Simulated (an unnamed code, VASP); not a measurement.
# AlCo: VASP beside the unnamed code

Wanted: the spread between two codes on one cell, functional and k mesh. The cell is taken from a series of runs on this material, whose earlier steps may have relaxed, scaled, displaced or heated it; both programs get it as it stands.

Method: plane waves, with VASP 6.6.1 beside it; LDA, in the unnamed code.

## Step 1: The structure

The structure is tetragonal, space group P4/mmm (No. 123). The conventional cell has a = 2.784 Å, b = 2.784 Å, c = 2.821 Å, α = 90.00°, β = 90.00°, γ = 90.00°. Nearest to Al lie 8 Co at 2.42 Å. Co has 8 Al at 2.42 Å nearest. Farther neighbours are not listed.

Coordinates:

```
Al Co
1.0
     2.78439    0.00000    0.00000
     0.00000    2.78439    0.00000
     0.00000    0.00000    2.82127
Al Co
1 1
Direct
  0.00000 0.00000 0.00000
  0.50000 0.50000 0.50000
```

## Step 2: VASP: zone-centre phonons, LDA

Second derivatives magnify differences that forces hide, and they need a tight electronic threshold.

Lines of VASP's logs that name or quote its potential files are left out.

INCAR reads:

```
SYSTEM = AlCo
PREC = Accurate
ENCUT = 600
EDIFF = 1E-08
NELM = 120
ISMEAR = 1
SIGMA = 0.2
LREAL = .FALSE.
ALGO = Normal
GGA = PW92
NBANDS = 12
LASPH = .TRUE.
LORBIT = 11
LWAVE = .FALSE.
LCHARG = .FALSE.
ISIF = 2
IBRION = 8
GGA_COMPAT = .FALSE.
KPAR = 2
```

POSCAR reads:

```
AlCo
1.0
    2.7843854506      0.0000000000      0.0000000000
    0.0000000000      2.7843854506      0.0000000000
    0.0000000000      0.0000000000      2.8212675534
Al Co
1 1
Direct
    0.0000000000      0.0000000000      0.0000000000
    0.5000000000      0.5000000000      0.5000000000
```

KPOINTS reads:

```
Automatic mesh
0
Gamma
16 16 16
0 0 0
```

Potentials, in the order of the species: Al and Co (LDA family, release 64).

Command:

```sh
mpirun -np 2 vasp_std
```

Numbers of over 12 decimals in the logs are rounded to 6 here.

The log of the run:

```text
[banner, memory and clock lines left out]
running    2 mpi-ranks, on    1 nodes
 distrk:  each k-point on    1 cores,    2 groups
 distr:  one band on    1 cores,    1 groups

 POSCAR found type information on POSCAR AlCo
 POSCAR found :  2 types and       2 ions
|                                                                             |
|               ----> ADVICE to this user running VASP <----                  |
|                                                                             |
|     You enforced a specific xc type in the INCAR file but a different       |
|     [... a line on the potential file left out ...]
|     I HOPE YOU KNOW WHAT YOU ARE DOING!                                     |
|                                                                             |

 LDA part: xc-table for (Slater(with rela. corr.)+PW92), standard interpolation
 POSCAR, INCAR and KPOINTS ok, starting setup
 FFT: planning ... GRIDC
 FFT: planning ... GRID_SOFT
 FFT: planning ... GRID
 WAVECAR not read
 entering main loop
       N       E                     dE             d eps       ncg     rms          rms(c)
DAV:   1     0.392542307673E+02    0.39254E+02   -0.59992E+03  9860   0.122E+03
DAV:   2    -0.135428311378E+02   -0.52797E+02   -0.48649E+02  9944   0.194E+02
DAV:   3    -0.153176781267E+02   -0.17748E+01   -0.17594E+01 11768   0.419E+01
DAV:   4    -0.153440278168E+02   -0.26350E-01   -0.26339E-01 10852   0.456E+00
DAV:   5    -0.153448149143E+02   -0.78710E-03   -0.78707E-03 11976   0.871E-01    0.127E+01
DAV:   6    -0.175815817128E+02   -0.22368E+01   -0.55350E+01 10864   0.105E+02    0.163E+01
DAV:   7    -0.137554022745E+02    0.38262E+01   -0.26129E+01 10908   0.671E+01    0.200E+00
DAV:   8    -0.137138217364E+02    0.41581E-01   -0.18650E-01 10688   0.354E+00    0.112E+00
DAV:   9    -0.136996471546E+02    0.14175E-01   -0.20018E-02 13284   0.180E+00    0.295E-01
DAV:  10    -0.136991460142E+02    0.50114E-03   -0.39781E-04 11024   0.164E-01    0.136E-01
DAV:  11    -0.136991308703E+02    0.15144E-04   -0.14314E-05 12516   0.330E-02    0.885E-03
DAV:  12    -0.136991298187E+02    0.10515E-05   -0.13041E-06 12320   0.109E-02    0.649E-03
DAV:  13    -0.136991297768E+02    0.41915E-07   -0.11859E-07 11124   0.311E-03    0.169E-03
DAV:  14    -0.136991297746E+02    0.21956E-08   -0.58676E-09  6604   0.106E-03
   1 F= -.13699130E+02 E0= -.13699566E+02  d E =0.131000E-02
 Linear response reoptimize wavefunctions to high precision
DAV:   1    -0.136991297745E+02    0.16405E-09   -0.11729E-09  7640   0.300E-04
DAV:   2    -0.136991297745E+02   -0.10459E-10   -0.14004E-10  5528   0.148E-04
 Linear response DOF=           4
 Linear response progress:
  Degree of freedom:   1/  4
       N       E                     dE             d eps       ncg     rms          rms(c)
RMM:   1    -0.598674034664E-02   -0.59867E-02    0.95984E-04 38538   0.641E-01
RMM:   2    -0.566416440559E-02    0.32258E-03   -0.59323E-05 25653   0.228E-01    0.613E-02
RMM:   3    -0.564531415092E-02    0.18850E-04   -0.11732E-04 28275   0.854E-02    0.300E-02
RMM:   4    -0.571685247043E-02   -0.71538E-04   -0.47142E-05 28263   0.511E-02    0.579E-03
RMM:   5    -0.572161269414E-02   -0.47602E-05   -0.35745E-06 29112   0.128E-02    0.221E-03
RMM:   6    -0.572247466993E-02   -0.86198E-06   -0.19068E-07 27326   0.370E-03    0.110E-03
RMM:   7    -0.572257149574E-02   -0.96826E-07   -0.17352E-08 26307   0.206E-03    0.552E-04
RMM:   8    -0.572270304079E-02   -0.13155E-06   -0.66687E-09 31084   0.618E-04    0.282E-04
RMM:   9    -0.572283236284E-02   -0.12932E-06   -0.84568E-10 31454   0.183E-04    0.108E-05
RMM:  10    -0.572282576996E-02    0.65929E-08    0.28640E-11 31102   0.486E-05    0.197E-05
 first order change of Fermi-energy   0.64059E-04
 force on displaced ion       1 direction 1 :  -8.100   0.000   0.000
 Linear response progress:
  Degree of freedom:   2/  4
       N       E                     dE             d eps       ncg     rms          rms(c)
RMM:   1    -0.622294503574E-02   -0.62229E-02    0.21212E-03 21317   0.665E-01
RMM:   2    -0.590483146491E-02    0.31811E-03   -0.33504E-05 14199   0.240E-01    0.638E-02
RMM:   3    -0.588173699816E-02    0.23094E-04   -0.13572E-04 15681   0.912E-02    0.307E-02
RMM:   4    -0.595535094982E-02   -0.73614E-04   -0.50923E-05 15641   0.532E-02    0.603E-03
RMM:   5    -0.596050171950E-02   -0.51508E-05   -0.36951E-06 16066   0.134E-02    0.228E-03
RMM:   6    -0.596129398511E-02   -0.79227E-06   -0.19266E-07 14752   0.440E-03    0.136E-03
RMM:   7    -0.596140707916E-02   -0.11309E-06   -0.40519E-08 14440   0.249E-03    0.574E-04
RMM:   8    -0.596149048176E-02   -0.83403E-07   -0.60361E-09 17180   0.709E-04    0.289E-04
RMM:   9    -0.596164893115E-02   -0.15845E-06   -0.15780E-10 17437   0.187E-04    0.119E-05
RMM:  10    -0.596163255807E-02    0.16373E-07   -0.12531E-10 17359   0.441E-05    0.208E-05
RMM:  11    -0.596163700619E-02   -0.44481E-08    0.19968E-11 17077   0.152E-05    0.313E-06
 first order change of Fermi-energy  -0.31670E-04
 force on displaced ion       1 direction 3 :  -0.000  -0.000  -8.152
 Linear response progress:
  Degree of freedom:   3/  4
       N       E                     dE             d eps       ncg     rms          rms(c)
RMM:   1    -0.169374938387E+00   -0.16937E+00   -0.10465E-01 26026   0.262E+00
RMM:   2    -0.169155262980E+00    0.21968E-03   -0.28516E-03 26216   0.559E-01    0.164E-01
RMM:   3    -0.169092718793E+00    0.62544E-04   -0.19924E-04 27657   0.117E-01    0.979E-02
RMM:   4    -0.169442656362E+00   -0.34994E-03   -0.19621E-04 29355   0.104E-01    0.691E-03
RMM:   5    -0.169417491544E+00    0.25165E-04   -0.53533E-06 30133   0.234E-02    0.494E-03
RMM:   6    -0.169409096206E+00    0.83953E-05   -0.37940E-07 27122   0.732E-03    0.371E-03
RMM:   7    -0.169386647528E+00    0.22449E-04   -0.88785E-08 26240   0.389E-03    0.208E-04
RMM:   8    -0.169384552317E+00    0.20952E-05   -0.17853E-08 31797   0.109E-03    0.673E-05
RMM:   9    -0.169384484249E+00    0.68068E-07   -0.24177E-09 31961   0.281E-04    0.318E-05
RMM:  10    -0.169384472188E+00    0.12061E-07   -0.88458E-10 33059   0.873E-05    0.113E-05
RMM:  11    -0.169384519698E+00   -0.47510E-07   -0.88078E-10 31701   0.363E-05    0.235E-06
RMM:  12    -0.169384505503E+00    0.14195E-07   -0.86163E-10 32427   0.208E-05    0.100E-06
RMM:  13    -0.169384501973E+00    0.35301E-08   -0.88394E-10 28824   0.168E-05    0.243E-07
 first order change of Fermi-energy   0.12666E-02
 force on displaced ion       2 direction 1 :  -8.108   0.000   0.000
 Linear response progress:
  Degree of freedom:   4/  4
       N       E                     dE             d eps       ncg     rms          rms(c)
RMM:   1    -0.169978501406E+00   -0.16998E+00   -0.10575E-01 14482   0.261E+00
RMM:   2    -0.169618807296E+00    0.35969E-03   -0.28445E-03 14534   0.561E-01    0.164E-01
RMM:   3    -0.169578280335E+00    0.40527E-04   -0.20258E-04 15289   0.116E-01    0.973E-02
RMM:   4    -0.169947882312E+00   -0.36960E-03   -0.18332E-04 16269   0.100E-01    0.766E-03
RMM:   5    -0.169927009320E+00    0.20873E-04   -0.59401E-06 16456   0.257E-02    0.655E-03
RMM:   6    -0.169919444042E+00    0.75653E-05   -0.75682E-07 14445   0.110E-02    0.363E-03
RMM:   7    -0.169896544014E+00    0.22900E-04   -0.17539E-07 16848   0.349E-03    0.357E-04
RMM:   8    -0.169894251765E+00    0.22922E-05   -0.66422E-09 17424   0.874E-04    0.113E-04
RMM:   9    -0.169893814911E+00    0.43685E-06   -0.25704E-09 17591   0.248E-04    0.322E-05
RMM:  10    -0.169893770302E+00    0.44608E-07   -0.16517E-10 17292   0.856E-05    0.172E-05
RMM:  11    -0.169893773680E+00   -0.33775E-08   -0.26138E-10 16183   0.460E-05    0.141E-06
 first order change of Fermi-energy   0.34009E-02
 force on displaced ion       2 direction 3 :   0.000   0.000  -8.147
 Linear response finished
```

From OUTCAR (step 2):

```text
ion  position               nearest neighbor table
   1  0.000  0.000  0.000-   2 2.42   2 2.42   2 2.42   2 2.42   2 2.42   2 2.42   2 2.42   2 2.42

  LATTYP: Found a simple tetragonal cell.
 ALAT       =     2.7843854506
 C/A-ratio  =     1.0132460478

 Subroutine GETGRP returns: Found 16 space group operations
 (whereof 16 operations were pure point group operations)

The static configuration has the point symmetry D_4h.

 Found    405 irreducible k-points:

   k-points           NKPTS =    405   k-points in BZ     NKDIM =    405   number of bands    NBANDS=     12

   dimension x,y,z NGX =    24 NGY =   24 NGZ =   24
   dimension x,y,z NGXF=    48 NGYF=   48 NGZF=   48

   ENCUT  =  600.0 eV  44.10 Ry    6.64 a.u.   5.56  5.56  5.63*2*pi/ulx,y,z

   NELECT =      12.0000    total number of electrons

 k-points in reciprocal lattice and weights: Automatic mesh
   0.00000000  0.00000000  0.00000000       0.000
   0.06250000  0.00000000  0.00000000       0.001
   0.12500000  0.00000000  0.00000000       0.001
   0.18750000  0.00000000  0.00000000       0.001
   0.25000000  0.00000000  0.00000000       0.001
   0.31250000  0.00000000  0.00000000       0.001
   0.37500000  0.00000000  0.00000000       0.001
   0.43750000  0.00000000  0.00000000       0.001
   0.50000000  0.00000000  0.00000000       0.000
[...]
0.50000000  0.43750000  0.50000000       0.001
   0.50000000  0.50000000  0.50000000       0.000

 average (electrostatic) potential at core
       1 -66.6968       2 -77.0071

  Total        0.0209530      0.0209530     -0.2586971      0.0000000     -0.0000000      0.0000000
  in kB        1.5348059      1.5348059    -18.9495596      0.0000000     -0.0000000      0.0000000
  external PRESSURE =      -5.2933159 kB  Pullay stress =       0.0000000 kB

  energy-cutoff  :      600.00
  volume of cell :       21.87
      direct lattice vectors                 reciprocal lattice vectors
     2.784385451  0.000000000  0.000000000     0.359145678  0.000000000  0.000000000
     0.000000000  2.784385451  0.000000000     0.000000000  0.359145678  0.000000000
     0.000000000  0.000000000  2.821267553     0.000000000  0.000000000  0.354450608

 POSITION                                       TOTAL-FORCE (eV/Angst)
 -----------------------------------------------------------------------------------
      0.00000      0.00000      0.00000         0.000000      0.000000      0.000000
      1.39219      1.39219      1.41063         0.000000      0.000000      0.000000
 -----------------------------------------------------------------------------------
    total drift:                                0.000000      0.000000     -0.000000

 Eigenvectors and eigenvalues of the dynamical matrix
 ----------------------------------------------------

   1 f  =   10.374366 THz    65.184066 2PiTHz  346.051614 cm-1    42.904913 meV
             X         Y         Z           dx          dy          dz
      0.000000  0.000000  0.000000     0.000000    0.000000    0.828289
      1.392193  1.392193  1.410634    -0.000000    0.000000   -0.560302

   2 f  =   10.344028 THz    64.993445 2PiTHz  345.039638 cm-1    42.779444 meV
             X         Y         Z           dx          dy          dz
      0.000000  0.000000  0.000000    -0.000000    0.828101    0.000000
      1.392193  1.392193  1.410634    -0.000000   -0.560579    0.000000

   3 f  =   10.344028 THz    64.993445 2PiTHz  345.039638 cm-1    42.779444 meV
             X         Y         Z           dx          dy          dz
      0.000000  0.000000  0.000000     0.828101    0.000000   -0.000000
      1.392193  1.392193  1.410634    -0.560579   -0.000000    0.000000

   4 f/i=    0.001215 THz     0.007632 2PiTHz    0.040516 cm-1     0.005023 meV
             X         Y         Z           dx          dy          dz
      0.000000  0.000000  0.000000    -0.000000    0.000000   -0.560302
      1.392193  1.392193  1.410634     0.000000    0.000000   -0.828289

   5 f/i=    0.002255 THz     0.014168 2PiTHz    0.075213 cm-1     0.009325 meV
             X         Y         Z           dx          dy          dz
      0.000000  0.000000  0.000000    -0.560579   -0.000000    0.000000
      1.392193  1.392193  1.410634    -0.828101    0.000000    0.000000

   6 f/i=    0.002255 THz     0.014168 2PiTHz    0.075213 cm-1     0.009325 meV
             X         Y         Z           dx          dy          dz
      0.000000  0.000000  0.000000    -0.000000    0.560579    0.000000
      1.392193  1.392193  1.410634    -0.000000    0.828101    0.000000

 ELASTIC MODULI CONTR FROM IONIC RELAXATION (kBar)
 Direction    XX          YY          ZZ          XY          YZ          ZX
 --------------------------------------------------------------------------------
 XX           0.0000      0.0000      0.0000      0.0000      0.0000      0.0000
 YY           0.0000      0.0000      0.0000      0.0000      0.0000      0.0000
 ZZ           0.0000      0.0000      0.0000      0.0000      0.0000      0.0000
 XY           0.0000      0.0000      0.0000      0.0000      0.0000      0.0000
 YZ           0.0000      0.0000      0.0000      0.0000      0.0000      0.0000
 ZX           0.0000      0.0000      0.0000      0.0000      0.0000      0.0000
 --------------------------------------------------------------------------------
```

This run has no spin polarisation, so a moment on Co, if there is one, isn't seen. Energies printed during the response cycles are not total energies of the cell.

[end of part 1 of 2]

[Lines on the potential files, build, host, timing and source positions are cut from VASP's logs without a mark.]

[Logs are printed without paths, hosts, clocks, repeated set-up lines and the standing remarks that a program may print on its own settings, such as how far it seeks lower states.]

[Hosts, paths, dates, database ids (printed as entryN), source tags and the programs' standing remarks are cut or masked in the printed files.]

[VASP runs that did not converge can be left out without a line of their own.]
